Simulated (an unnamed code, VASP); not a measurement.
# Cross-check of Si2Ni between VASP and the unnamed code, part 2 of 2

One calculation is typed for both programs; each brings its own data sets. How far apart do they land? The cell is taken from a series of runs on this material, whose earlier steps may have relaxed, scaled, displaced or heated it; both programs get it as it stands.

VASP 6.6.1 and the unnamed code.

So far: The starting structure; VASP: zone-centre phonons, PBEsol.

## (3) the unnamed code: zone-centre phonons, PBEsol

Level of this step: the unnamed code beside VASP: Kohn-Sham DFT, plane waves, PBEsol (unnamed code).

The unnamed code runs on its PAW soft_1 files.

The same cell, functional, mesh and smearing now go to the unnamed code, which takes its cutoff from its data sets.

Contents of input.yaml:

```yaml
crystal:
  lattice:
    - [0.0, 2.6678457607, 2.7340582632]
    - [2.6678457607, 0.0, 2.7340582632]
    - [2.6678457607, 2.6678457607, 0.0]
  atoms:
    - { symbol: Si, position: [0.25, 0.25, 0.25] }
    - { symbol: Si, position: [0.75, 0.75, 0.75] }
    - { symbol: Ni, position: [0.0, 0.0, 0.0] }
kpoints:
  mp_grid: { grid: [16, 16, 16] }
hamiltonian:
  xc: pbesol
  pseudopotentials: { kind: paw, paw: { folder: soft_1 }, xc_functional: pbe }
scf:
  occupations: { method: methfessel_paxton, width: 0.2 }
output:
  eigenvalues: true
phonons:
  method: dfpt
```

Started as:

```bash
$ dft run input.yaml --threads 4 --pin off --max-ram 10240MiB --backend cpu --events-out ev --progress --plain --runs-dir out
```

Numbers of over 12 decimals in the logs are rounded to 6 here.

What it wrote:

```text
zone centre: on kpoints.mp_grid the ground state, and the responses unless they are solved on pairs of k-points, stand on 621 of the mesh's 4096 k-points, reduced under 4 symmetry operations, with k and −k counted as one. Each operation leaves every solved displacement unchanged or reverses it
Engine: dft, x86_64-unknown-linux-gnu
Pseudopotentials: kind: paw
Pseudopotential: Si, paw, valence charge 4, recommended cutoff 420 eV (normal), soft_1/Si.paw
Pseudopotential: Ni, paw, valence charge 18, recommended cutoff 420 eV (normal), soft_1/Ni.paw
Functional definition: PBEsol
  exchange = pbesol_x
  correlation = pbesol_c
Crystal: 3 atoms, lattice volume = 38.919 Å³
Basis set: ecut = 420 eV, 749 PW (Γ), exchange–correlation on 54×54×54 points (8 copies of the dense FFT grid, shifted against one another)
Bands: 17, of which v1, the nominal top of the filled ones, is band 13 counted from 1 (12 counted from 0)
Symmetry: 16 space group operations
k-points: 621 of 4096 (irreducible under 4 space group operations, time reversal used)
Non-local potential: Si, projectors of the file, l = 0: 2, l = 1: 2, l = 2: 1
Non-local potential: Ni, projectors of the file, l = 0: 3, l = 1: 2, l = 2: 3, l = 3: 1
PAW form: soft (Blöchl's): semilocal exchange-correlation on the pseudo side does not see the compensation charge
PAW frozen core: Si, regenerated for the run's functional, and the local potential with it (the file was generated under x = pbe(κ = 0.804, μ = 0.219515), c = pbe(β = 0.066725))
PAW frozen core: Ni, regenerated for the run's functional, and the local potential with it (the file was generated under x = pbe(κ = 0.804, μ = 0.219515), c = pbe(β = 0.066725))
PAW one-centre angular grid: Si, 110 points (default); XC on 64 Gauss nodes
PAW one-centre angular grid: Ni, 590 points (default); XC on 64 Gauss nodes
Initial density: superposition of atomic densities (chi_scale 0.1, normalization cell, long waves kept (reshape's long-wave potential 0.00 eV rms))
Initial wavefunctions: pseudopotential atomic-orbital guess
Functional: x = pbesol(κ = 0.804, μ = 0.123457), c = pbesol(β = 0.046)
SCF iter   1: F=—  HF=-7050.178180 eV  |F-HF|=—  |Δ(HF+E_count)|=         —  Δρ=8.38e-2  dr2=3.67e0  ethr=3.10e-3  ⟨swp⟩=5.3  Hψ=53670  notcnv=0
preconditioner: auto → Kerker (q_TF=auto, 2.551 Å⁻¹)  [metal: Δε(μ)=0.020 eV  Ē_g=8.935 eV  σ=0.200 eV  W_gap=0.08  n_scr=14 (ndim 8)  ℏωp=25.3 eV  f_vac=0.000  D(μ)=0.76/eV (n_scr^D=0)]
SCF iter   2: F=—  HF=-7049.671391 eV  |F-HF|=—  |Δ(HF+E_count)|=   5.07e-1  S|Δr|=    0.00e0  Δρ=3.94e-2  dr2=1.07e0  ethr=3.10e-3  ⟨swp⟩=2.1  Hψ=18123  notcnv=0  defer=12
SCF iter   3: F=—  HF=-7049.358371 eV  |F-HF|=—  |Δ(HF+E_count)|=   3.13e-1  S|Δr|=    0.00e0  Δρ=2.36e-2  dr2=2.28e-1  ethr=3.10e-3  ⟨swp⟩=2.8  Hψ=20209  notcnv=0  defer=12
SCF iter   4: F=—  HF=-7049.323406 eV  |F-HF|=—  |Δ(HF+E_count)|=   3.50e-2  S|Δr|=    0.00e0  Δρ=9.53e-3  dr2=2.65e-2  ethr=8.75e-4  ⟨swp⟩=2.0  Hψ=17566  notcnv=0  defer=11
SCF iter   5: F=—  HF=-7049.323095 eV  |F-HF|=—  |Δ(HF+E_count)|=   3.12e-4  S|Δr|=    0.00e0  Δρ=4.47e-3  dr2=7.17e-3  ethr=1.02e-4  ⟨swp⟩=2.1  Hψ=15271  notcnv=0  defer=8
SCF iter   6: F=—  HF=-7049.322736 eV  |F-HF|=—  |Δ(HF+E_count)|=   3.58e-4  S|Δr|=    0.00e0  Δρ=2.19e-3  dr2=1.81e-3  ethr=2.76e-5  ⟨swp⟩=1.0  Hψ=10549  notcnv=0  defer=8
SCF iter   7: F=—  HF=-7049.322582 eV  |F-HF|=—  |Δ(HF+E_count)|=   1.55e-4  S|Δr|=    0.00e0  Δρ=2.92e-4  dr2=3.80e-5  ethr=6.96e-6  ⟨swp⟩=1.0  Hψ=10619  notcnv=0  defer=8
SCF iter   8: F=—  HF=-7049.322587 eV  |F-HF|=—  |Δ(HF+E_count)|=   4.99e-6  S|Δr|=    0.00e0  Δρ=2.62e-5  dr2=3.28e-7  ethr=1.46e-7  ⟨swp⟩=2.4  Hψ=15309  notcnv=0  defer=8
SCF iter   9: F=—  HF=-7049.322598 eV  |F-HF|=—  |Δ(HF+E_count)|=   1.16e-5  S|Δr|=    0.00e0  Δρ=5.06e-6  dr2=8.90e-9  ethr=1.26e-9  ⟨swp⟩=2.0  Hψ=15815  notcnv=0  defer=8
SCF iter  10: F=—  HF=-7049.322598 eV  |F-HF|=—  |Δ(HF+E_count)|=  5.93e-10  S|Δr|=    0.00e0  Δρ=6.48e-7  dr2=9.35e-11  ethr=3.42e-11  ⟨swp⟩=2.2  Hψ=17678  notcnv=0  defer=8
SCF iter  11: F=—  HF=-7049.322598 eV  |F-HF|=—  |Δ(HF+E_count)|=  3.64e-12  S|Δr|=    0.00e0  Δρ=1.68e-7  dr2=1.04e-11  ethr=1.00e-12  ⟨swp⟩=6.1  Hψ=51449  notcnv=0
SCF iter  12: F=-7049.322598 eV  HF=-7049.322598 eV  |F-HF|=0.00e0  |Δ(HF+E_count)|=    0.00e0  S|Δr|=    0.00e0  Δρ=4.29e-8  dr2=5.58e-13  ethr=1.00e-12  ⟨swp⟩=5.0  Hψ=43548  notcnv=0
SCF 1 converged in 12 iterations: F = -7049.322598 eV  dr2 = 5.58e-13
  greatest PAW one-centre occupation: 1.000 electrons in one spin orbital (limit 2), on the Ni atom at site 2 (counted from 0), in its partial waves of l = 1
DFPT response loops at Γ: preconditioner auto → Kerker (q_TF=auto, 2.551 Å⁻¹) (partly filled bands, converged f_vac=0.000); β = 1.00, the filter's whole step (`scf.mixing.beta` (0.50) is not read by the response loops under this deck's `scf.mixing.preconditioner`; to damp them name `kerker` or `kerker_dos`, under which they read `scf.mixing.beta`, and type it under 1.00, their step now; both keys bind the ground state too); Broyden in place of MSR1
SCF converged after 12 iterations
Stability not checked: this state was not tested for a lower state beside it, because cold or Methfessel-Paxton smearing, or corrected tetrahedra, fill the levels in a way that the test cannot read (fill_not_monotonic; see scf.lower_state_search)
Free energy (F): -7049.322598 eV
Harris-Foulkes:  -7049.322598 eV  (|F-HF|=0.00e0)
Internal energy: -7049.322620 eV  (E = F + TS)
E sigma→0 (E₀):  -7049.322604 eV
Entropy (-TS):   0.000022 eV (0.007 meV/atom)
Fermi energy:    13.378834 eV
--- Per-component energies (eV) ---
  E_band       = -342.542016
  E_kinetic    = 430.479883
  E_local      = -4186.907803  (includes V_loc(G=0)·N_el)
  E_nonlocal   = -75.400477
  E_hartree    = 2165.635001
  E_xc         = -228.730620
  E_vxc        = -247.339663  (∫ρ·V_xc dr)
  E_paw        = -2614.207166  (= ΣΔE_a)
  E_vpaw       = -594.644926  (= ΣTr[D̂ρ^β])
  E_aug_tail   = 0.000924  (compensation charges beyond the density's cutoff)
  E_ewald      = -2540.452773
  E_core_change = 0.260411  (= ΣΔE_core)
  E_smearing   = 0.000022  (= −TS)
  E_closure    = -0.000000  (closes the sum)
  Σ components = -7049.322598   (vs F -7049.322598, Δ=0.00e0)
--- Band table (eV; the first three rows and the last of 621) ---
  k-point 0: bands = [... 9 lower, 9.8053, 13.2012, 15.0100, 15.0100, 15.3243, 15.3794, 15.6589, 15.6589]
  k-point 1: bands = [... 9 lower, 9.7933, 13.1184, 14.2828, 14.6938, 14.7832, 15.9036, 16.0000, 16.5417]
  k-point 2: bands = [... 9 lower, 9.7628, 12.5056, 14.0107, 14.2142, 14.2224, 16.2465, 16.4192, 17.3009]
  k-point 620: bands = [... 9 lower, 9.6564, 9.6564, 9.7801, 10.1948, 13.1010, 14.7764, 21.0749, 21.8553]
--- Phonons (Γ-DFPT): 4 representative perturbations + reference, on 621 of 4096 k-points (Σ response iterations 12) ---
  k mesh reduced under 4 symmetry operations, with k and −k counted as one. Each operation leaves every solved displacement unchanged or reverses it
  ASR residual: 1.510e-5 → 0.000e0 eV/Å²; symmetrization residual: 9.866e-7 eV/Å²
  ASR residual per site (eV/Å²): 5.25e-6 5.25e-6 1.51e-5
  Γ frequencies (cm⁻¹): 0.00 0.00 0.00 312.87 312.87 316.43 316.51 342.93 342.93
  non-analytic LO–TO correction: not included (Born effective charges unavailable; polar crystals: no LO–TO splitting at Γ)
```

The job ended after 3.1 min (4 threads of Intel Xeon at 2.50GHz (Skylake/Cascade Lake), shared host; peak memory 1.4 GiB).

## (4) Comparison

Known differences besides the potentials themselves: the data sets hold 26 valence electrons in the unnamed code (on its PAW soft_1 files) and 18 in VASP; the cutoff is 420 eV in the unnamed code and 600 eV in VASP; the unnamed code makes its cores anew for this functional, VASP keeps those of its PBE data sets. Total energies have different zeros and are not compared.

Both answers:

| quantity | unnamed code | VASP | difference |
| --- | --- | --- | --- |
| optical mode 1 to 2 (cm⁻¹) | 312.9 | 313.5 | -0.20 % |
| optical mode 3 (cm⁻¹) | 316.4 | 315.7 | +0.22 % |
| optical mode 4 (cm⁻¹) | 316.5 | 317.2 | -0.22 % |
| optical mode 5 to 6 (cm⁻¹) | 342.9 | 342.2 | +0.21 % |

Modes are paired by rising frequency, not by their patterns, so a pair may set unlike modes beside each other; they are those without the splitting of longitudinal modes.

## (5) Outcome

```
r.m.s. difference of the optical zone-centre modes, each program's sorted by frequency (zone-centre phonons, PBEsol) : 0.68 cm⁻¹
```

In words: The r.m.s. difference of the optical zone-centre modes, each program's sorted by frequency is 0.68 cm⁻¹ (zone-centre phonons, PBEsol). The data sets hold unlike numbers of valence electrons (26 in the unnamed code and 18 in VASP), so part of the differences may come from the potentials. How closely two codes agree says nothing of how well the functional describes the real material.

[Lines on the potential files, build, host, timing and source positions are cut from VASP's logs without a mark.]

[Logs are printed without paths, hosts, clocks, repeated set-up lines and the standing remarks that a program may print on its own settings, such as how far it seeks lower states.]

[Hosts, paths, dates, database ids (printed as entryN), source tags and the programs' standing remarks are cut or masked in the printed files.]

[VASP runs that did not converge can be left out without a line of their own.]
